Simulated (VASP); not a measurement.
# NbRu3 in VASP: reference runs

Aim: a first look at NbRu3 with PBE, on the cell as given.

Program: VASP 6.6.1. These are calculated values, not measurements. Logs are shortened: lines on timing, memory, paths and dates and some standing lists are left out, and cuts for length are marked.

### 1 The cell of the first run

The cell holds a slab with vacuum, 12 atoms: a = 3.880 Å, b = 3.880 Å, c = 24.700 Å, α = 90.00°, β = 90.00°, γ = 90.00°.

### 2 Single point, PBE (the (1 0 0) slab of NbRu3, cut from the database cell, not relaxed)

Input file INCAR:

```
SYSTEM = NbRu3
PREC     = Accurate       ! precision mode
ENCUT    = 520            ! plane-wave cutoff, eV
EDIFF    = 1E-7           ! SCF threshold, eV
ISMEAR   = -1             ! smearing method
SIGMA    = 0.05           ! smearing width, eV
LREAL    = .False.        ! projectors in reciprocal space
LASPH    = .True.         ! aspherical terms in the spheres
NELM     = 100            ! most SCF steps
ALGO     = Normal         ! electronic algorithm
ISIF     = 2              ! what is computed and relaxed
LWAVE    = .False.        ! write WAVECAR
LCHARG   = .False.        ! write CHGCAR
LDIPOL   = .True.       
IDIPOL   = 3            
DIPOL    = 0.5 0.5 0.500
GGA      = PE             ! functional
NBANDS   = 94             ! bands
```

Input file KPOINTS:

```
regular mesh
0
Gamma
  7 7 1
  0 0 0
```

Input file POSCAR:

```
NbRu3
1.0
    3.8800000000      0.0000000000      0.0000000000
    0.0000000000      3.8800000000      0.0000000000
    0.0000000000      0.0000000000     24.7000000000
Ru Nb
9 3
Direct
    0.0000000000      0.5000000000      0.3036437247
    0.5000000000      0.0000000000      0.3036437247
    0.5000000000      0.5000000000      0.3821862348
    0.0000000000      0.5000000000      0.4607287449
    0.5000000000      0.0000000000      0.4607287449
    0.5000000000      0.5000000000      0.5392712551
    0.0000000000      0.5000000000      0.6178137652
    0.5000000000      0.0000000000      0.6178137652
    0.5000000000      0.5000000000      0.6963562753
    0.0000000000      0.0000000000      0.3821862348
    0.0000000000      0.0000000000      0.5392712551
    0.0000000000      0.0000000000      0.6963562753
```

Potentials or basis: VASP PAW PBE potentials, release 64 (Ru_pv, Nb_sv).

The run is started by

```sh
$ cat potpaw_PBE.64/Ru_pv/POTCAR potpaw_PBE.64/Nb_sv/POTCAR > POTCAR
$ mpirun -np 1 vasp_std > vasp.out
```

OUTCAR:

```text
SYSTEM = NbRu3
   PREC = Accurate
   ENCUT = 520
   EDIFF = 1E-7
   ISMEAR = -1
   LREAL = .False.
   LASPH = .True.
   NELM = 100
   ISIF = 2
   GGA = PE

 ion  position               nearest neighbor table
   1  0.000  0.500  0.304-   3 2.74  10 2.74  10 2.74   3 2.74   2 2.74   2 2.74   2 2.74   2 2.74

   2  0.500  0.000  0.304-   3 2.74  10 2.74   3 2.74  10 2.74   1 2.74   1 2.74   1 2.74   1 2.74

   3  0.500  0.500  0.382-   1 2.74   2 2.74   4 2.74   5 2.74   2 2.74   5 2.74   1 2.74   4 2.74
                            10 2.74  10 2.74  10 2.74  10 2.74
   4  0.000  0.500  0.461-   3 2.74  10 2.74  10 2.74   3 2.74   5 2.74   5 2.74   5 2.74   5 2.74
                             6 2.74  11 2.74   6 2.74  11 2.74
   5  0.500  0.000  0.461-   3 2.74  10 2.74   3 2.74  10 2.74   4 2.74   4 2.74   4 2.74   4 2.74
                             6 2.74  11 2.74  11 2.74   6 2.74
   6  0.500  0.500  0.539-   7 2.74   8 2.74   8 2.74   7 2.74  11 2.74  11 2.74  11 2.74  11 2.74
                             4 2.74   5 2.74   5 2.74   4 2.74
   7  0.000  0.500  0.618-   6 2.74   9 2.74  11 2.74  12 2.74  11 2.74  12 2.74   6 2.74   9 2.74
                             8 2.74   8 2.74   8 2.74   8 2.74
   8  0.500  0.000  0.618-   6 2.74   9 2.74  11 2.74  12 2.74   6 2.74   9 2.74  11 2.74  12 2.74
                             7 2.74   7 2.74   7 2.74   7 2.74
   9  0.500  0.500  0.696-   7 2.74   8 2.74   8 2.74   7 2.74  12 2.74  12 2.74  12 2.74  12 2.74

  10  0.000  0.000  0.382-   1 2.74   2 2.74   4 2.74   5 2.74   1 2.74   4 2.74   2 2.74   5 2.74
                             3 2.74   3 2.74   3 2.74   3 2.74
  11  0.000  0.000  0.539-   7 2.74   8 2.74   7 2.74   8 2.74   6 2.74   6 2.74   6 2.74   6 2.74
                             5 2.74   4 2.74   5 2.74   4 2.74
  12  0.000  0.000  0.696-   7 2.74   8 2.74   7 2.74   8 2.74   9 2.74   9 2.74   9 2.74   9 2.74

  LATTYP: Found a simple tetragonal cell.
 ALAT       =     3.8800000000
 C/A-ratio  =     6.3659793814

  Lattice vectors:

 A1 = (   3.8800000000,   0.0000000000,   0.0000000000)
 A2 = (   0.0000000000,   3.8800000000,   0.0000000000)
 A3 = (   0.0000000000,   0.0000000000,  24.7000000000)

Analysis of symmetry for initial positions (statically):
=====================================================================
 Subroutine PRICEL returns:
 Original cell was already a primitive cell.

 Routine SETGRP: Setting up the symmetry group for a
 simple tetragonal supercell.

 Subroutine GETGRP returns: Found  8 space group operations
 (whereof  8 operations were pure point group operations)
 out of a pool of 16 trial point group operations.

The static configuration has the point symmetry C_4v.

Analysis of symmetry for dynamics (positions and initial velocities):
=====================================================================
 Subroutine PRICEL returns:
 Original cell was already a primitive cell.

 Routine SETGRP: Setting up the symmetry group for a
 simple tetragonal supercell.

 Subroutine GETGRP returns: Found  8 space group operations
 (whereof  8 operations were pure point group operations)
 out of a pool of 16 trial point group operations.

The dynamic configuration has the point symmetry C_4v.

 Subroutine INISYM returns: Found  8 space group operations
 (whereof  8 operations are pure point group operations),
 and found     1 'primitive' translations

----------------------------------------------------------------------------------------

                                     Primitive cell

  volume of cell :     371.8437

  direct lattice vectors                    reciprocal lattice vectors
     3.880000000  0.000000000  0.000000000     0.257731959  0.000000000  0.000000000
     0.000000000  3.880000000  0.000000000     0.000000000  0.257731959  0.000000000
     0.000000000  0.000000000 24.700000000     0.000000000  0.000000000  0.040485830

  length of vectors
     3.880000000  3.880000000 24.700000000     0.257731959  0.257731959  0.040485830

  position of ions in fractional coordinates (direct lattice)
     0.000000000  0.500000000  0.303643725
     0.500000000  0.000000000  0.303643725
     0.500000000  0.500000000  0.382186235
     0.000000000  0.500000000  0.460728745
     0.500000000  0.000000000  0.460728745
     0.500000000  0.500000000  0.539271255
     0.000000000  0.500000000  0.617813765
     0.500000000  0.000000000  0.617813765
     0.500000000  0.500000000  0.696356275
     0.000000000  0.000000000  0.382186235
     0.000000000  0.000000000  0.539271255
[... 41 lines left out ...]
 Found     10 irreducible k-points:

 Following reciprocal coordinates:
            Coordinates               Weight
  0.000000  0.000000  0.000000      1.000000
  0.142857  0.000000  0.000000      4.000000
  0.285714  0.000000  0.000000      4.000000
  0.428571  0.000000  0.000000      4.000000
  0.142857  0.142857  0.000000      4.000000
  0.285714  0.142857  0.000000      8.000000
  0.428571  0.142857  0.000000      8.000000
  0.285714  0.285714  0.000000      4.000000
  0.428571  0.285714  0.000000      8.000000
  0.428571  0.428571  0.000000      4.000000
   k-points           NKPTS =     10   k-points in BZ     NKDIM =     10   number of bands    NBANDS=     94
   number of dos      NEDOS =    301   number of ions     NIONS =     12
   total plane-waves  NPLWV = 172800
   dimension x,y,z NGX =    30 NGY =   30 NGZ =  192
   dimension x,y,z NGXF=    60 NGYF=   60 NGZF=  384
   ions per type =               9   3
   NGX,Y,Z   is equivalent  to a cutoff of  12.85, 12.85, 12.92 a.u.
   NGXF,Y,Z  is equivalent  to a cutoff of  25.71, 25.71, 25.85 a.u.
 SYSTEM =  NbRu3
   PREC   = accura    normal or accurate (medium, high low for compatibility)
   ISTART =      0    job   : 0-new  1-cont  2-samecut
   ICHARG =      2    charge: 1-file 2-atom 10-const
   ISPIN  =      1    spin polarized calculation?
   LNONCOLLINEAR =      F non collinear calculations
   LSORBIT =      F    spin-orbit coupling
   LASPH  =      T    aspherical Exc in radial PAW
   ENCUT  =  520.0 eV  38.22 Ry    6.18 a.u.   7.21  7.21 45.93*2*pi/ulx,y,z
   NELM   =    100;   NELMIN=  2; NELMDL= -5     # of ELM steps
   EDIFF  = 0.1E-06   stopping-criterion for ELM
   LREAL  =      F    real-space projection
   EDIFFG = 0.1E-05   stopping-criterion for IOM
   NSW    =      0    number of steps for IOM
   IBRION =     -1    ionic relax: 0-MD 1-quasi-New 2-CG
   NFREE  =      0    steps in history (QN), initial steepest desc. (CG)
   ISIF   =      2    stress and relaxation
   ISYM   =      2    0-nonsym 1-usesym 2-fastsym
   POTIM  = 0.5000    time-step for ionic-motion
   TEBEG  =    0.0;   TEEND  =   0.0 temperature during run
   PSTRESS=    0.0 pullay stress
   NELECT =     165.0000    total number of electrons
   NUPDOWN=      -1.0000    fix difference up-down
   EMIN   =  10.00;   EMAX   =-10.00  energy-range for DOS
   EFERMI =   0.00;   METHOD = LEGACY
   ISMEAR =    -1;   SIGMA  =   0.05  broadening in eV -4-tet -1-fermi 0-gaus
   EFERMI_NEDOS =   21; number of points for ismear=-14 and -15
   IALGO  =     38    algorithm
   IMIX   =      4    mixing-type and parameters
     AMIX     =   0.40;   BMIX     =  1.00
     AMIX_MAG =   1.60;   BMIX_MAG =  1.00
  volume/ion in A,a.u.               =      30.99       209.11
  Fermi-wavevector in a.u.,A,eV,Ry     =   1.248675  2.359653 21.214051  1.559189
  Thomas-Fermi vector in A             =   2.382750
   LORBIT       =      0    0 simple, 1 ext, 2 COOP (PROOUT), +10 PAW based schemes
   GGA     = PE    functional components
   LHFCALC =     F    Hartree Fock is set to
   AEXX    =    0.0000 exact exchange contribution
   IVDW    =     0    specifies the selected vdW correction
   LEPSILON=     F    determine dielectric tensor
   LRPA    =     F    only Hartree local field effects (RPA)
 non-spin polarized calculation
  energy-cutoff  :      520.00
  volume of cell :      371.84
 maximum number of plane-waves:     10024
 NGX is ok and might be reduce to    30
   NGX = 15   NGY = 15   NGZ = 91

 dipolmoment           0.000000      0.000000     -0.000399 electrons x Angstroem

 number of electron     165.0000015 magnetization

 dipolmoment           0.000000      0.000000      0.001714 electrons x Angstroem

 Free energy of the ion-electron system (eV)
  ---------------------------------------------------
  ext. energy  EPLUGINS =         0.00000000
  ---------------------------------------------------
  free energy    TOTEN  =      -110.10729501 eV

  energy without entropy =     -109.96885339  energy(sigma->0) =     -110.03807420

 E-fermi :   3.4069     XC(G=0):  -7.3189

 val. band max:        3.3993809969   @ k =   0.2857   0.0000   0.0000
 cond. band min:       3.4153113692   @ k =   0.2857   0.1429   0.0000
 fundamental gap:      0.0159303724
 Fermi energy:         3.4069186542

 k-point     1 :       0.0000    0.0000    0.0000
  band No.  band energies     occupation
      1     -51.8308      2.00000
      2     -51.4307      2.00000
      3     -51.3869      2.00000
      4     -39.3746      2.00000
      5     -39.3746      2.00000
      6     -39.3561      2.00000
[... 959 lines left out ...]
     93       5.2955      0.00000
     94       5.3222      0.00000

------------------------ aborting loop because EDIFF is reached ----------------------------------------

 vacuum level on the upper side and lower side of the slab       (xc-potential included)        -0.092        -0.057

  FORCE on cell =-STRESS in cart. coord.  units (eV):
  Direction    XX          YY          ZZ          XY          YZ          ZX
  --------------------------------------------------------------------------------------
  -------------------------------------------------------------------------------------
  Total       -7.0955535     -7.0955535     -3.3567973      0.0000000      0.0000000      0.0000000
  in kB      -30.5728873    -30.5728873    -14.4635632      0.0000000      0.0000000      0.0000000
  external PRESSURE =     -25.2031126 kB  Pullay stress =       0.0000000 kB

 VOLUME and BASIS-vectors are now :
 -----------------------------------------------------------------------------
  energy-cutoff  :      520.00
  volume of cell :      371.84
      direct lattice vectors                 reciprocal lattice vectors
     3.880000000  0.000000000  0.000000000     0.257731959  0.000000000  0.000000000
     0.000000000  3.880000000  0.000000000     0.000000000  0.257731959  0.000000000
     0.000000000  0.000000000 24.700000000     0.000000000  0.000000000  0.040485830

 POSITION                                       TOTAL-FORCE (eV/Angst)
 -----------------------------------------------------------------------------------
      0.00000      1.94000      7.50000        -0.000000     -0.000000      0.527844
      1.94000      0.00000      7.50000        -0.000000     -0.000000      0.527844
      1.94000      1.94000      9.44000        -0.000000      0.000000     -0.473573
      0.00000      1.94000     11.38000        -0.000000     -0.000000     -0.097418
      1.94000      0.00000     11.38000        -0.000000     -0.000000     -0.097418
      1.94000      1.94000     13.32000        -0.000000      0.000000      0.092897
      0.00000      1.94000     15.26000        -0.000000     -0.000000      0.529755
      1.94000      0.00000     15.26000         0.000000     -0.000000      0.529755
      1.94000      1.94000     17.20000         0.000000      0.000000      0.117880
      0.00000      0.00000      9.44000        -0.000000     -0.000000     -0.580271
      0.00000      0.00000     13.32000        -0.000000     -0.000000     -0.035892
      0.00000      0.00000     17.20000        -0.000000      0.000000     -1.041402
 -----------------------------------------------------------------------------------
    total drift:                                0.000000      0.000000      0.000012

  FREE ENERGIE OF THE ION-ELECTRON SYSTEM (eV)
  ---------------------------------------------------
  free  energy   TOTEN  =      -110.1072950065 eV

  energy  without entropy=     -109.9688533858  energy(sigma->0) =     -110.03807420

 vacuum level on the upper side and lower side of the slab         7.973         7.997
```

It took 26 min on 1 thread of AMD EPYC 7R13 (Zen 3), shared host; peak memory 0.54 GiB.

What came out:

```
Free energy            : -110.1073 eV
Largest force          : 1.041 eV/Å
Band gap on the k mesh : none (metal or under the smearing width)
```

Forces in eV/Å, atoms in the order of the input:
```
Ru   0.000  0.000  0.528
Ru   0.000  0.000  0.528
Ru   0.000  0.000 -0.474
Ru   0.000  0.000 -0.097
Ru   0.000  0.000 -0.097
Ru   0.000  0.000  0.093
Ru   0.000  0.000  0.530
Ru   0.000  0.000  0.530
Ru   0.000  0.000  0.118
Nb   0.000  0.000 -0.580
Nb   0.000  0.000 -0.036
Nb   0.000  0.000 -1.041
```

Levels at points of the mesh, in eV from the Fermi level:
```
           k point  band 79  band 80  band 81  band 82  band 83  band 84  band 85  band 86
(0.00, 0.00, 0.00)     0.33     0.48     0.58     0.84     1.07     1.33     1.42     1.42
```
